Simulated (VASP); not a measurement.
# TbSe (Fm-3m) in VASP: a series of runs

The runs below take TbSe through single point, with LDA.

Program: VASP 6.6.1. These are calculated values, not measurements. Logs are shortened: lines on timing, memory, paths and dates and some standing lists are left out, and cuts for length are marked.

### 1 The structure

It takes space group Fm-3m (No. 225, cubic). Conventional cell: a = 5.741 Å, b = 5.741 Å, c = 5.741 Å, α = 90.00°, β = 90.00°, γ = 90.00°. Tb (site symmetry m-3m) has 6 Se at 2.87 Å as nearest neighbours. Se (site symmetry m-3m) has 6 Tb at 2.87 Å as nearest neighbours.

### 2 Single point, LDA, collinear spin, ferromagnetic start

INCAR

```
PREC     = Accurate       # precision mode
ENCUT    = 520            # plane-wave cutoff, eV
EDIFF    = 1E-4           # SCF threshold, eV
ISMEAR   = 0              # smearing method
SIGMA    = 0.05           # smearing width, eV
LREAL    = F              # projectors in reciprocal space
LASPH    = T              # aspherical terms in the spheres
NELM     = 100            # most SCF steps
ALGO     = Normal         # electronic algorithm
ISIF     = 2              # what is computed and relaxed
LWAVE    = F              # write WAVECAR
LCHARG   = F              # write CHGCAR
ISPIN    = 2              # spin polarisation
MAGMOM   = 6 0            # initial moments
LORBIT   = 11             # projections on sites
LMAXMIX  = 6              # l up to which the mixer works
GGA      = CA             # functional
ADDGRID  = F
```

KPOINTS

```
Automatic mesh
0
Gamma
  7 7 7
```

POSCAR

```
TbSe
1.0
    0.0000000000      2.8705000000      2.8705000000
    2.8705000000      0.0000000000      2.8705000000
    2.8705000000      2.8705000000      0.0000000000
Tb Se
1 1
Direct
    0.0000000000      0.0000000000      0.0000000000
    0.5000000000      0.5000000000      0.5000000000
```

Potentials or basis: VASP PAW PBE potentials, release 64 (Tb, Se).

Launch:

```sh
> cat potpaw_PBE.64/Tb/POTCAR potpaw_PBE.64/Se/POTCAR > POTCAR
> mpirun -np 1 vasp_std > vasp.out
```

OUTCAR:

```text
PREC = Accurate
   ENCUT = 520
   EDIFF = 1E-4
   ISMEAR = 0
   LREAL = F
   LASPH = T
   NELM = 100
   ISIF = 2
   ISPIN = 2
   LORBIT = 11
   GGA = CA

 Found     20 irreducible k-points:

 Following reciprocal coordinates:
            Coordinates               Weight
  0.000000  0.000000  0.000000      1.000000
  0.142857  0.000000  0.000000      8.000000
  0.285714  0.000000  0.000000      8.000000
  0.428571  0.000000  0.000000      8.000000
  0.142857  0.142857  0.000000      6.000000
  0.285714  0.142857  0.000000     24.000000
   k-points           NKPTS =     20   k-points in BZ     NKDIM =     20   number of bands    NBANDS=     19
   number of dos      NEDOS =    301   number of ions     NIONS =      2
   total plane-waves  NPLWV =  27000
   dimension x,y,z NGX =    30 NGY =   30 NGZ =   30
   dimension x,y,z NGXF=    60 NGYF=   60 NGZF=   60
   ions per type =               1   1
   NGX,Y,Z   is equivalent  to a cutoff of  12.29, 12.29, 12.29 a.u.
   NGXF,Y,Z  is equivalent  to a cutoff of  24.57, 24.57, 24.57 a.u.
 SYSTEM =  unknown system
   PREC   = accura    normal or accurate (medium, high low for compatibility)
   ISTART =      0    job   : 0-new  1-cont  2-samecut
   ICHARG =      2    charge: 1-file 2-atom 10-const
   ISPIN  =      2    spin polarized calculation?
   LNONCOLLINEAR =      F non collinear calculations
   LSORBIT =      F    spin-orbit coupling
   LASPH  =      T    aspherical Exc in radial PAW
   ENCUT  =  520.0 eV  38.22 Ry    6.18 a.u.   7.55  7.55  7.55*2*pi/ulx,y,z
   NELM   =    100;   NELMIN=  2; NELMDL= -5     # of ELM steps
   EDIFF  = 0.1E-03   stopping-criterion for ELM
   LREAL  =      F    real-space projection
   EDIFFG = 0.1E-02   stopping-criterion for IOM
   NSW    =      0    number of steps for IOM
   IBRION =     -1    ionic relax: 0-MD 1-quasi-New 2-CG
   NFREE  =      0    steps in history (QN), initial steepest desc. (CG)
   ISIF   =      2    stress and relaxation
   ISYM   =      2    0-nonsym 1-usesym 2-fastsym
   POTIM  = 0.5000    time-step for ionic-motion
   TEBEG  =    0.0;   TEEND  =   0.0 temperature during run
   PSTRESS=    0.0 pullay stress
   NELECT =      25.0000    total number of electrons
   NUPDOWN=      -1.0000    fix difference up-down
   EMIN   =  10.00;   EMAX   =-10.00  energy-range for DOS
   EFERMI =   0.00;   METHOD = LEGACY
   ISMEAR =     0;   SIGMA  =   0.05  broadening in eV -4-tet -1-fermi 0-gaus
   EFERMI_NEDOS =   21; number of points for ismear=-14 and -15
   IALGO  =     38    algorithm
   IMIX   =      4    mixing-type and parameters
     AMIX     =   0.40;   BMIX     =  1.00
     AMIX_MAG =   1.60;   BMIX_MAG =  1.00
  volume/ion in A,a.u.               =      23.65       159.61
  Fermi-wavevector in a.u.,A,eV,Ry     =   1.323591  2.501225 23.835969  1.751894
  Thomas-Fermi vector in A             =   2.453188
   LORBIT       =     11    0 simple, 1 ext, 2 COOP (PROOUT), +10 PAW based schemes
   GGA     = CA    functional components
   LHFCALC =     F    Hartree Fock is set to
   AEXX    =    0.0000 exact exchange contribution
   IVDW    =     0    specifies the selected vdW correction
   LEPSILON=     F    determine dielectric tensor
   LRPA    =     F    only Hartree local field effects (RPA)
 spin polarized calculation
 Gauss-broadening in eV      SIGMA  =   0.05
  energy-cutoff  :      520.00
  volume of cell :       47.30
 maximum number of plane-waves:      1299
 NGX is ok and might be reduce to    30
   NGX = 15   NGY = 15   NGZ = 15

 number of electron      24.9999996 magnetization       5.5924070

 Free energy of the ion-electron system (eV)
  ---------------------------------------------------
  ext. energy  EPLUGINS =         0.00000000
  ---------------------------------------------------
  free energy    TOTEN  =       -17.83922659 eV

  energy without entropy =      -17.81814951  energy(sigma->0) =      -17.82868805

 E-fermi :   4.9777     XC(G=0): -10.8527

 val. band max:        4.9772783300   @ k =   0.4286   0.0000   0.0000
 cond. band min:       4.9786692727   @ k =  -0.2857   0.1429   0.0000
 fundamental gap:      0.0013909427
 Fermi energy:         4.9776856425

 spin component 1

 k-point     1 :       0.0000    0.0000    0.0000
  band No.  band energies     occupation
      1     -40.9159      1.00000
      2     -17.7280      1.00000
      3     -17.7280      1.00000
      4     -17.7279      1.00000
      5      -9.7535      1.00000
      6       0.7476      1.00000
[... 11 lines left out ...]
     18       5.2867      0.00000
     19       6.0980      0.00000
[... 89 lines left out ...]
 k-point     6 :       0.2857    0.1429    0.0000
  band No.  band energies     occupation
      1     -40.9077      1.00000
      2     -17.9040      1.00000
      3     -17.7631      1.00000
      4     -17.7562      1.00000
      5      -9.1898      1.00000
      6      -0.2493      1.00000
[... 11 lines left out ...]
     18       6.9520      0.00000
     19       7.8321      0.00000

 [... further k-points ...]

 spin component 2

 k-point     1 :       0.0000    0.0000    0.0000
  band No.  band energies     occupation
      1     -38.6502      1.00000
      2     -16.0836      1.00000
      3     -16.0836      1.00000
      4     -16.0836      1.00000
      5      -9.7233      1.00000
      6       2.1895      1.00000
[... 11 lines left out ...]
     18       5.6379      0.00000
     19       6.2093      0.00000
[... 89 lines left out ...]
 k-point     6 :       0.2857    0.1429    0.0000
  band No.  band energies     occupation
      1     -38.6397      1.00000
      2     -16.3252      1.00000
      3     -16.1275      1.00000
      4     -16.1186      1.00000
      5      -9.1054      1.00000
      6      -0.0720      1.00000
[... 11 lines left out ...]
     18       7.4747      0.00000
     19       8.3147      0.00000

 [... further k-points ...]

------------------------ aborting loop because EDIFF is reached ----------------------------------------

  FORCE on cell =-STRESS in cart. coord.  units (eV):
  Direction    XX          YY          ZZ          XY          YZ          ZX
  --------------------------------------------------------------------------------------
  -------------------------------------------------------------------------------------
  Total       -0.1622645     -0.1622645     -0.1622645      0.0000000      0.0000000      0.0000000
  in kB       -5.4958068     -5.4958068     -5.4958068      0.0000000      0.0000000      0.0000000
  external PRESSURE =      -5.4958068 kB  Pullay stress =       0.0000000 kB

 VOLUME and BASIS-vectors are now :
 -----------------------------------------------------------------------------
  energy-cutoff  :      520.00
  volume of cell :       47.30
      direct lattice vectors                 reciprocal lattice vectors
     0.000000000  2.870500000  2.870500000    -0.174185682  0.174185682  0.174185682
     2.870500000  0.000000000  2.870500000     0.174185682 -0.174185682  0.174185682
     2.870500000  2.870500000  0.000000000     0.174185682  0.174185682 -0.174185682

 POSITION                                       TOTAL-FORCE (eV/Angst)
 -----------------------------------------------------------------------------------
      0.00000      0.00000      0.00000         0.000000      0.000000     -0.000000
      2.87050      2.87050      2.87050         0.000000      0.000000      0.000000
 -----------------------------------------------------------------------------------
    total drift:                               -0.000000      0.000000      0.000000

  FREE ENERGIE OF THE ION-ELECTRON SYSTEM (eV)
  ---------------------------------------------------
  free  energy   TOTEN  =       -17.8392265875 eV

  energy  without entropy=      -17.8181495055  energy(sigma->0) =      -17.82868805

 total charge

# of ion       s       p       d       f       tot
--------------------------------------------------
    1        2.019   5.619   0.490   8.230  16.358
    2        1.438   2.481   0.040   0.000   3.960
--------------------------------------------------
tot          3.457   8.100   0.530   8.230  20.317

 magnetization (x)

# of ion       s       p       d       f       tot
--------------------------------------------------
    1       -0.004  -0.046   0.029   5.555   5.534
    2       -0.002  -0.009  -0.003   0.000  -0.014
--------------------------------------------------
tot         -0.006  -0.055   0.026   5.555   5.520
```

OSZICAR:

```text
N       E                     dE             d eps       ncg     rms          rms(c)
DAV:   1     0.147205454059E+03    0.14721E+03   -0.95255E+03  1894   0.603E+03
DAV:   2     0.977782562574E+01   -0.13743E+03   -0.12578E+03  1902   0.389E+02
DAV:   3    -0.144751409473E+02   -0.24253E+02   -0.23352E+02  2182   0.143E+02
DAV:   4    -0.166904655401E+02   -0.22153E+01   -0.21900E+01  2822   0.330E+01
DAV:   5    -0.168475537026E+02   -0.15709E+00   -0.15588E+00  2760   0.995E+00    0.361E+01
DAV:   6    -0.211080860356E+02   -0.42605E+01   -0.33828E+01  1996   0.176E+02    0.123E+02
DAV:   7    -0.188631680576E+02    0.22449E+01   -0.41359E+00  2320   0.482E+01    0.838E+01
DAV:   8    -0.198832470924E+02   -0.10201E+01   -0.84077E-01  2712   0.256E+01    0.801E+01
DAV:   9    -0.194084029289E+02    0.47484E+00   -0.17782E+00  2528   0.216E+01    0.310E+01
DAV:  10    -0.178841479660E+02    0.15243E+01   -0.42659E+00  1918   0.596E+01    0.197E+01
DAV:  11    -0.180548176095E+02   -0.17067E+00   -0.52488E+00  2829   0.673E+01    0.209E+01
DAV:  12    -0.178626152964E+02    0.19220E+00   -0.11212E+00  2725   0.228E+01    0.135E+01
DAV:  13    -0.178358391459E+02    0.26776E-01   -0.24537E-01  2936   0.117E+01    0.124E+01
DAV:  14    -0.178379879555E+02   -0.21488E-02   -0.51318E-02  2813   0.544E+00    0.437E+00
DAV:  15    -0.178373927837E+02    0.59517E-03   -0.15381E-02  2784   0.227E+00    0.297E+00
DAV:  16    -0.178395698953E+02   -0.21771E-02   -0.21623E-02  2479   0.190E+00    0.182E+00
DAV:  17    -0.178391354835E+02    0.43441E-03   -0.11674E-02  2507   0.359E+00    0.130E+00
DAV:  18    -0.178392265875E+02   -0.91104E-04   -0.62107E-04  2104   0.175E-01
   1 F= -.17839227E+02 E0= -.17828688E+02  d E =-.210771E-01  mag=     5.5776
```

stdout:

```text
POSCAR found type information on POSCAR TbSe
 POSCAR found :  2 types and       2 ions
 scaLAPACK will be used
 -----------------------------------------------------------------------------
|                                                                             |
|                                                                             |
|     You enforced a specific xc type in the INCAR file but a different       |
|     I HOPE YOU KNOW WHAT YOU ARE DOING!                                     |
|                                                                             |
 -----------------------------------------------------------------------------

 LDA part: xc-table for (Slater(with rela. corr.)+CA(PZ))
 , standard interpolation
 POSCAR, INCAR and KPOINTS ok, starting setup
 FFT: planning ... GRIDC
 FFT: planning ... GRID_SOFT
 FFT: planning ... GRID
 WAVECAR not read
 entering main loop
```

Wall time 27 s (1 thread of Intel Xeon 6975P-C (Granite Rapids), shared host); peak memory 0.19 GiB.

The run converged, but some of its settings lie outside the range that counts as converged, so its numbers aren't taken as properties of the crystal.

Results:

```yaml
Free_energy: -17.8392 eV
Pressure: -0.5 GPa
Band_gap_on_the_k_mesh: none (metal or under the smearing width)
Net_moment: 5.59 μB per cell
Site_moments: Tb +5.53; Se -0.01 μB
Valence_electrons_inside_the_program's_atomic_spheres: Tb 16.36; Se 3.96
```

Caveat: the magnetic or orbital state may not be the lowest; the PAW data sets were made with another functional, which shifts forces and pressure a little; spin-orbit coupling is left out, which moves the levels of the heavy elements; without U or exact exchange the f levels are misplaced, which can shift volumes.

[end of part 1 of 2]
